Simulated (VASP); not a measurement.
# CeZn2Ni (P4/mmm) in VASP: convergence with k mesh

Aim: find how far k mesh must go before the results for CeZn2Ni settle, at PBE. This setting moves, with any that are tied to it; all else stays.

All numbers are computed with VASP 6.6.1; they aren't measurements. Logs are shortened: lines on timing, memory, paths and dates and some standing lists are left out, and cuts for length are marked.

## (1) The structure

It takes space group P4/mmm (No. 123, tetragonal). The conventional cell has a = 3.864 Å, b = 3.864 Å, c = 4.919 Å, α = 90.00°, β = 90.00°, γ = 90.00°. Ce (site symmetry 4/mmm) has 4 Ni at 2.73 Å and 8 Zn at 3.13 Å as nearest neighbours. Around Zn (site symmetry mmm) lie 4 Zn at 2.73 Å and 4 Ce at 3.13 Å and 4 Ni at 3.13 Å. Ni (site symmetry 4/mmm) is surrounded by 4 Ce at 2.73 Å and 8 Zn at 3.13 Å.

The cell comes from a database or a generator and needn't be the stable form of this composition.

## (2) With k mesh 2 × 2 × 2

INCAR reads:

```
SYSTEM = CeZn2Ni
PREC = Accurate
ENCUT = 520
EDIFF = 1E-6
ISMEAR = 1
SIGMA = 0.1
LREAL = .FALSE.
LASPH = .TRUE.
NELM = 120
ALGO = Normal
ISIF = 2
LWAVE = .FALSE.
LCHARG = .FALSE.
ISPIN = 2
MAGMOM = 1 0 0 1
LORBIT = 11
LMAXMIX = 6
GGA = PE
```

KPOINTS reads:

```
regular mesh
0
G
  2 2 2
  0 0 0
```

POSCAR reads:

```
CeZn2Ni
1.0
    3.8643900000      0.0000000000      0.0000000000
    0.0000000000      3.8643900000      0.0000000000
    0.0000000000      0.0000000000      4.9192680000
Ce Zn Ni
1 2 1
Direct
    0.0000000000      0.0000000000      0.0000000000
    0.0000000000      0.5000000000      0.5000000000
    0.5000000000      0.0000000000      0.5000000000
    0.5000000000      0.5000000000      0.0000000000
```

Potentials or basis: VASP PAW PBE potentials, release 64 (Ce, Zn, Ni).

On the command line:

```bash
> cat potpaw_PBE.64/Ce/POTCAR potpaw_PBE.64/Zn/POTCAR potpaw_PBE.64/Ni/POTCAR > POTCAR
> mpirun -np 1 vasp_std > vasp.out
```

OUTCAR:

```text
SYSTEM = CeZn2Ni
   PREC = Accurate
   ENCUT = 520
   EDIFF = 1E-6
   ISMEAR = 1
   LREAL = .FALSE.
   LASPH = .TRUE.
   NELM = 120
   ISIF = 2
   ISPIN = 2
   LORBIT = 11
   GGA = PE

 Found      6 irreducible k-points:

 Following reciprocal coordinates:
            Coordinates               Weight
  0.000000  0.000000  0.000000      1.000000
  0.500000  0.000000  0.000000      2.000000
  0.500000  0.500000  0.000000      1.000000
  0.000000  0.000000  0.500000      1.000000
  0.500000  0.000000  0.500000      2.000000
  0.500000  0.500000  0.500000      1.000000
   k-points           NKPTS =      6   k-points in BZ     NKDIM =      6   number of bands    NBANDS=     28
   number of dos      NEDOS =    301   number of ions     NIONS =      4
   total plane-waves  NPLWV =  36000
   dimension x,y,z NGX =    30 NGY =   30 NGZ =   40
   dimension x,y,z NGXF=    60 NGYF=   60 NGZF=   80
   ions per type =               1   2   1
   NGX,Y,Z   is equivalent  to a cutoff of  12.91, 12.91, 13.52 a.u.
   NGXF,Y,Z  is equivalent  to a cutoff of  25.81, 25.81, 27.04 a.u.
 SYSTEM =  CeZn2Ni
   PREC   = accura    normal or accurate (medium, high low for compatibility)
   ISTART =      0    job   : 0-new  1-cont  2-samecut
   ICHARG =      2    charge: 1-file 2-atom 10-const
   ISPIN  =      2    spin polarized calculation?
   LNONCOLLINEAR =      F non collinear calculations
   LSORBIT =      F    spin-orbit coupling
   LASPH  =      T    aspherical Exc in radial PAW
   ENCUT  =  520.0 eV  38.22 Ry    6.18 a.u.   7.19  7.19  9.15*2*pi/ulx,y,z
   NELM   =    120;   NELMIN=  2; NELMDL= -5     # of ELM steps
   EDIFF  = 0.1E-05   stopping-criterion for ELM
   LREAL  =      F    real-space projection
   EDIFFG = 0.1E-04   stopping-criterion for IOM
   NSW    =      0    number of steps for IOM
   IBRION =     -1    ionic relax: 0-MD 1-quasi-New 2-CG
   NFREE  =      0    steps in history (QN), initial steepest desc. (CG)
   ISIF   =      2    stress and relaxation
   ISYM   =      2    0-nonsym 1-usesym 2-fastsym
   POTIM  = 0.5000    time-step for ionic-motion
   TEBEG  =    0.0;   TEEND  =   0.0 temperature during run
   PSTRESS=    0.0 pullay stress
   NELECT =      46.0000    total number of electrons
   NUPDOWN=      -1.0000    fix difference up-down
   EMIN   =  10.00;   EMAX   =-10.00  energy-range for DOS
   EFERMI =   0.00;   METHOD = LEGACY
   ISMEAR =     1;   SIGMA  =   0.10  broadening in eV -4-tet -1-fermi 0-gaus
   EFERMI_NEDOS =   21; number of points for ismear=-14 and -15
   IALGO  =     38    algorithm
   IMIX   =      4    mixing-type and parameters
     AMIX     =   0.40;   BMIX     =  1.00
     AMIX_MAG =   1.60;   BMIX_MAG =  1.00
  volume/ion in A,a.u.               =      18.37       123.94
  Fermi-wavevector in a.u.,A,eV,Ry     =   1.400576  2.646705 26.689363  1.961613
  Thomas-Fermi vector in A             =   2.523523
   LORBIT       =     11    0 simple, 1 ext, 2 COOP (PROOUT), +10 PAW based schemes
   GGA     = PE    functional components
   LHFCALC =     F    Hartree Fock is set to
   AEXX    =    0.0000 exact exchange contribution
   IVDW    =     0    specifies the selected vdW correction
   LEPSILON=     F    determine dielectric tensor
   LRPA    =     F    only Hartree local field effects (RPA)
 spin polarized calculation
 Methfessel and Paxton  Order N= 1 SIGMA  =   0.10
  energy-cutoff  :      520.00
  volume of cell :       73.46
 maximum number of plane-waves:      2000
 NGX is ok and might be reduce to    30
   NGX = 15   NGY = 15   NGZ = 19

 number of electron      45.9999982 magnetization       0.5002053

 Free energy of the ion-electron system (eV)
  ---------------------------------------------------
  ext. energy  EPLUGINS =         0.00000000
  ---------------------------------------------------
  free energy    TOTEN  =       -14.70372441 eV

  energy without entropy =      -14.70532250  energy(sigma->0) =      -14.70425711

 E-fermi :   5.6993     XC(G=0): -11.2945

 val. band max:        5.6644936940   @ k =   0.5000   0.0000   0.0000
 cond. band min:       5.7323214649   @ k =   0.0000   0.0000   0.0000
 fundamental gap:      0.0678277710
 Fermi energy:         5.6992972858

 spin component 1

 k-point     1 :       0.0000    0.0000    0.0000
  band No.  band energies     occupation
      1     -28.9321      1.00000
      2     -11.7675      1.00000
      3     -11.5470      1.00000
      4     -11.5470      1.00000
      5      -2.2196      1.00000
      6      -1.8044      1.00000
[... 20 lines left out ...]
     27       5.8725     -0.01719
     28       6.1092     -0.00000

 k-point     2 :       0.5000    0.0000    0.0000
  band No.  band energies     occupation
      1     -28.8890      1.00000
      2     -12.1711      1.00000
      3     -11.7111      1.00000
      4     -11.5440      1.00000
      5      -1.4375      1.00000
      6      -1.3452      1.00000
[... 20 lines left out ...]
     27       6.1316     -0.00000
     28       6.1663     -0.00000

 k-point     3 :       0.5000    0.5000    0.0000
  band No.  band energies     occupation
      1     -28.8560      1.00000
      2     -12.0345      1.00000
      3     -12.0345      1.00000
      4     -11.6508      1.00000
      5      -1.6635      1.00000
      6      -1.6635      1.00000
[... 57 lines left out ...]
      2     -12.1494      1.00000
      3     -11.7914      1.00000
      4     -11.5448      1.00000
      5      -1.3857      1.00000
      6      -1.3807      1.00000
[... 20 lines left out ...]
     27       6.1600     -0.00000
     28       6.2172     -0.00000

 k-point     6 :       0.5000    0.5000    0.5000
  band No.  band energies     occupation
      1     -28.8550      1.00000
      2     -12.0139      1.00000
      3     -12.0139      1.00000
      4     -11.6942      1.00000
      5      -1.6802      1.00000
      6      -1.6802      1.00000
[... 20 lines left out ...]
     27       5.9320     -0.00242
     28       5.9342     -0.00221
 Fermi energy:         5.6992972858

 spin component 2

 k-point     1 :       0.0000    0.0000    0.0000
  band No.  band energies     occupation
      1     -28.6957      1.00000
      2     -11.5820      1.00000
      3     -11.3641      1.00000
      4     -11.3641      1.00000
      5      -2.2143      1.00000
      6      -1.8044      1.00000
[... 20 lines left out ...]
     27       6.1577     -0.00000
     28       6.2700     -0.00000

 k-point     2 :       0.5000    0.0000    0.0000
  band No.  band energies     occupation
      1     -28.6517      1.00000
      2     -12.0012      1.00000
      3     -11.5247      1.00000
      4     -11.3614      1.00000
      5      -1.4353      1.00000
      6      -1.3426      1.00000
[... 20 lines left out ...]
     27       6.3480     -0.00000
     28       6.3636     -0.00000

 k-point     3 :       0.5000    0.5000    0.0000
  band No.  band energies     occupation
      1     -28.6180      1.00000
      2     -11.8609      1.00000
      3     -11.8609      1.00000
      4     -11.4633      1.00000
      5      -1.6627      1.00000
      6      -1.6627      1.00000
[... 58 lines left out ...]
      3     -11.6081      1.00000
      4     -11.3622      1.00000
      5      -1.3832      1.00000
      6      -1.3779      1.00000
[... 20 lines left out ...]
     27       6.3669     -0.00000
     28       6.4876     -0.00000

 k-point     6 :       0.5000    0.5000    0.5000
  band No.  band energies     occupation
      1     -28.6169      1.00000
      2     -11.8395      1.00000
      3     -11.8395      1.00000
      4     -11.5082      1.00000
      5      -1.6795      1.00000
      6      -1.6795      1.00000
[... 20 lines left out ...]
     27       6.2213     -0.00000
     28       6.2213     -0.00000

------------------------ aborting loop because EDIFF is reached ----------------------------------------

  FORCE on cell =-STRESS in cart. coord.  units (eV):
  Direction    XX          YY          ZZ          XY          YZ          ZX
  --------------------------------------------------------------------------------------
  -------------------------------------------------------------------------------------
  Total       -1.2131346     -1.2131346      2.4302902      0.0000000      0.0000000      0.0000000
  in kB      -26.4580106    -26.4580106     53.0037177      0.0000000      0.0000000      0.0000000
  external PRESSURE =       0.0292322 kB  Pullay stress =       0.0000000 kB

 VOLUME and BASIS-vectors are now :
 -----------------------------------------------------------------------------
  energy-cutoff  :      520.00
  volume of cell :       73.46
      direct lattice vectors                 reciprocal lattice vectors
     3.864390000  0.000000000  0.000000000     0.258773053  0.000000000  0.000000000
     0.000000000  3.864390000  0.000000000     0.000000000  0.258773053  0.000000000
     0.000000000  0.000000000  4.919268000     0.000000000  0.000000000  0.203282277

 POSITION                                       TOTAL-FORCE (eV/Angst)
 -----------------------------------------------------------------------------------
      0.00000      0.00000      0.00000         0.000000      0.000000      0.000000
      0.00000      1.93220      2.45963         0.000000      0.000000      0.000000
      1.93220      0.00000      2.45963         0.000000      0.000000      0.000000
      1.93220      1.93220      0.00000         0.000000      0.000000      0.000000
 -----------------------------------------------------------------------------------
    total drift:                                0.000000      0.000000     -0.000000

  FREE ENERGIE OF THE ION-ELECTRON SYSTEM (eV)
  ---------------------------------------------------
  free  energy   TOTEN  =       -14.7037244089 eV

  energy  without entropy=      -14.7053225025  energy(sigma->0) =      -14.70425711

 total charge

# of ion       s       p       d       f       tot
--------------------------------------------------
    1        2.070   5.668   1.021   0.993   9.752
    2        0.673   0.349   9.722   0.000  10.743
    3        0.673   0.349   9.722   0.000  10.743
    4        0.541   0.258   8.396   0.000   9.195
--------------------------------------------------
tot          3.956   6.623  28.860   0.993  40.433

 magnetization (x)

# of ion       s       p       d       f       tot
--------------------------------------------------
    1       -0.000  -0.004   0.011   0.488   0.494
    2        0.004  -0.002   0.000   0.000   0.003
    3        0.004  -0.002   0.000   0.000   0.003
    4        0.009  -0.000  -0.033   0.000  -0.024
--------------------------------------------------
tot          0.016  -0.008  -0.022   0.488   0.475
```

Run time: 46 s. Hardware: 1 thread of Intel Xeon 6975P-C (Granite Rapids), shared host; peak memory 0.23 GiB.

Results:

```
Free energy                                           : -14.7037 eV
Pressure                                              : 0.0 GPa
Band gap on the k mesh                                : none (metal or under the smearing width)
Net moment                                            : 0.50 μB per cell
Site moments                                          : Ce +0.49; Zn +0.00; Ni -0.02 μB
Valence electrons inside the program's atomic spheres : Ce 9.75; Zn 10.74; Ni 9.20
```

## (3) With k mesh 3 × 3 × 2

INCAR is that of step 2.

KPOINTS reads:

```
regular mesh
0
G
  3 3 2
  0 0 0
```

POSCAR is that of step 2.

Potentials or basis: VASP PAW PBE potentials, release 64 (Ce, Zn, Ni).

On the command line:

```bash
> cat potpaw_PBE.64/Ce/POTCAR potpaw_PBE.64/Zn/POTCAR potpaw_PBE.64/Ni/POTCAR > POTCAR
> mpirun -np 1 vasp_std > vasp.out
```

It took 2.5 min on 1 thread of Intel Xeon 6975P-C (Granite Rapids), shared host; peak memory 0.24 GiB.

What came out:

* Free energy: -14.0425 eV
* Pressure: -0.1 GPa
* Band gap on the k mesh: none (metal or under the smearing width)
* Net moment: -0.01 μB per cell
* Valence electrons inside the program's atomic spheres: Ce 9.77; Zn 10.75; Ni 9.19

## (4) With k mesh 3 × 3 × 3

INCAR is that of step 3.

KPOINTS reads:

```
regular mesh
0
G
  3 3 3
  0 0 0
```

POSCAR is that of step 3.

On the command line:

```bash
> cat potpaw_PBE.64/Ce/POTCAR potpaw_PBE.64/Zn/POTCAR potpaw_PBE.64/Ni/POTCAR > POTCAR
> mpirun -np 1 vasp_std > vasp.out
```

It took 58 s on 1 thread of Intel Xeon 6975P-C (Granite Rapids), shared host; peak memory 0.23 GiB.

What came out:

* Free energy: -14.2223 eV
* Pressure: 0.0 GPa
* Band gap on the k mesh: none (metal or under the smearing width)
* Net moment: 0.08 μB per cell
* Site moments: Ce +0.10; Zn +0.00; Ni -0.02 μB
* Valence electrons inside the program's atomic spheres: Ce 9.77; Zn 10.75; Ni 9.19

## (5) With k mesh 4 × 4 × 3

INCAR is that of step 4.

KPOINTS reads:

```
regular mesh
0
G
  4 4 3
  0 0 0
```

POSCAR is that of step 4.

On the command line:

```bash
> cat potpaw_PBE.64/Ce/POTCAR potpaw_PBE.64/Zn/POTCAR potpaw_PBE.64/Ni/POTCAR > POTCAR
> mpirun -np 1 vasp_std > vasp.out
```

Wall time 70 s (1 thread of Intel Xeon 6975P-C (Granite Rapids), shared host); peak memory 0.24 GiB.

Results:

- Free energy: -14.0941 eV
- Pressure: 0.6 GPa
- Band gap on the k mesh: none (metal or under the smearing width)
- Net moment: 0.74 μB per cell
- Site moments: Ce +0.60; Zn +0.01; Ni -0.05 μB
- Valence electrons inside the program's atomic spheres: Ce 9.77; Zn 10.74; Ni 9.19

## (6) With k mesh 5 × 5 × 4

INCAR is that of step 5.

KPOINTS reads:

```
regular mesh
0
G
  5 5 4
  0 0 0
```

POSCAR is that of step 5.

Potentials or basis: VASP PAW PBE potentials, release 64 (Ce, Zn, Ni).

On the command line:

```bash
> cat potpaw_PBE.64/Ce/POTCAR potpaw_PBE.64/Zn/POTCAR potpaw_PBE.64/Ni/POTCAR > POTCAR
> mpirun -np 1 vasp_std > vasp.out
```

It took 2.1 min on 1 thread of Intel Xeon 6975P-C (Granite Rapids), shared host; peak memory 0.26 GiB.

What came out:

```
Free energy                                           : -14.0473 eV
Pressure                                              : 0.6 GPa
Band gap on the k mesh                                : none (metal or under the smearing width)
Net moment                                            : 0.00 μB per cell
Valence electrons inside the program's atomic spheres : Ce 9.76; Zn 10.74; Ni 9.19
```

## (7) With k mesh 6 × 6 × 5

INCAR is that of step 6.

KPOINTS reads:

```
regular mesh
0
G
  6 6 5
  0 0 0
```

POSCAR is that of step 6.

On the command line:

```bash
> cat potpaw_PBE.64/Ce/POTCAR potpaw_PBE.64/Zn/POTCAR potpaw_PBE.64/Ni/POTCAR > POTCAR
> mpirun -np 1 vasp_std > vasp.out
```

Wall time 2.9 min (1 thread of Intel Xeon 6975P-C (Granite Rapids), shared host); peak memory 0.29 GiB.

Results:

```
Free energy                                           : -14.0334 eV
Pressure                                              : 0.4 GPa
Band gap on the k mesh                                : none (metal or under the smearing width)
Net moment                                            : 0.00 μB per cell
Valence electrons inside the program's atomic spheres : Ce 9.77; Zn 10.74; Ni 9.19
```

## (8) With k mesh 8 × 8 × 6

INCAR is that of step 7.

KPOINTS reads:

```
regular mesh
0
G
  8 8 6
  0 0 0
```

POSCAR is that of step 7.

On the command line:

```bash
> cat potpaw_PBE.64/Ce/POTCAR potpaw_PBE.64/Zn/POTCAR potpaw_PBE.64/Ni/POTCAR > POTCAR
> mpirun -np 1 vasp_std > vasp.out
```

Run time: 5.5 min. Hardware: 1 thread of Intel Xeon 6975P-C (Granite Rapids), shared host; peak memory 0.38 GiB.

Results:

```
Free energy                                           : -14.0245 eV
Pressure                                              : 0.6 GPa
Band gap on the k mesh                                : none (metal or under the smearing width)
Net moment                                            : 0.31 μB per cell
Site moments                                          : Ce +0.27; Zn +0.00; Ni -0.02 μB
Valence electrons inside the program's atomic spheres : Ce 9.77; Zn 10.74; Ni 9.19
```

## (9) With k mesh 10 × 10 × 8

INCAR is that of step 8.

KPOINTS reads:

```
regular mesh
0
G
  10 10 8
  0 0 0
```

POSCAR is that of step 8.

Potentials or basis: VASP PAW PBE potentials, release 64 (Ce, Zn, Ni).

On the command line:

```bash
> cat potpaw_PBE.64/Ce/POTCAR potpaw_PBE.64/Zn/POTCAR potpaw_PBE.64/Ni/POTCAR > POTCAR
> mpirun -np 1 vasp_std > vasp.out
```

Wall time 8.5 min (1 thread of Intel Xeon 6975P-C (Granite Rapids), shared host); peak memory 0.51 GiB.

What came out:

* Free energy: -14.0273 eV
* Pressure: 0.5 GPa
* Band gap on the k mesh: none (metal or under the smearing width)
* Net moment: 0.23 μB per cell
* Site moments: Ce +0.20; Zn +0.00; Ni -0.01 μB
* Valence electrons inside the program's atomic spheres: Ce 9.77; Zn 10.74; Ni 9.19

## (10) With k mesh 11 × 11 × 9

INCAR is that of step 9.

KPOINTS reads:

```
regular mesh
0
G
  11 11 9
  0 0 0
```

POSCAR is that of step 9.

On the command line:

```bash
> cat potpaw_PBE.64/Ce/POTCAR potpaw_PBE.64/Zn/POTCAR potpaw_PBE.64/Ni/POTCAR > POTCAR
> mpirun -np 1 vasp_std > vasp.out
```

It took 9.5 min on 1 thread of Intel Xeon 6975P-C (Granite Rapids), shared host; peak memory 0.51 GiB.

It converged, with:

```yaml
Free_energy: -14.0268 eV
Pressure: 0.6 GPa
Band_gap_on_the_k_mesh: none (metal or under the smearing width)
Net_moment: 0.32 μB per cell
Site_moments: Ce +0.27; Zn +0.01; Ni -0.02 μB
Valence_electrons_inside_the_program's_atomic_spheres: Ce 9.77; Zn 10.74; Ni 9.19
```

## (11) Summary

| k mesh | energy less the tightest run, at zero smearing (meV/atom) | pressure (GPa) | largest site moment (μB) | SCF cycles | CPU time (s) | peak memory (GiB) |
| --- | --- | --- | --- | --- | --- | --- |
| 2 × 2 × 2 | -169.31 | 0.00 | 0.49 | 20 | 46 | 0.23 |
| 3 × 3 × 2 | -4.19 | -0.07 | 0.00 | 69 | 150 | 0.24 |
| 3 × 3 × 3 | -49.89 | -0.05 | 0.10 | 26 | 57 | 0.23 |
| 4 × 4 × 3 | -17.31 | 0.63 | 0.60 | 25 | 70 | 0.24 |
| 5 × 5 × 4 | -4.74 | 0.55 | 0.00 | 28 | 120 | 0.26 |
| 6 × 6 × 5 | -1.50 | 0.43 | 0.00 | 25 | 170 | 0.29 |
| 8 × 8 × 6 | 0.58 | 0.64 | 0.27 | 24 | 330 | 0.38 |
| 10 × 10 × 8 | -0.11 | 0.52 | 0.20 | 24 | 510 | 0.51 |
| 11 × 11 × 9 | 0.00 | 0.60 | 0.27 | 24 | 570 | 0.51 |

Against the tightest run, the energy stays within 1 meV/atom from 8 × 8 × 6 on; the pressure stays within 0.1 GPa from 8 × 8 × 6 on. Not settled before the last step: the largest site moment (to 0.02 μB). Meshes of other sizes hit other points, so gaps and Fermi surfaces needn't settle smoothly. The tightest run that finished is the yardstick and may itself not be fully converged.

Caveats: the magnetic or orbital state may not be the lowest; spin-orbit coupling is left out, which moves the levels of the heavy elements; without U or exact exchange the f levels are misplaced, which can close gaps and shift moments and volumes.
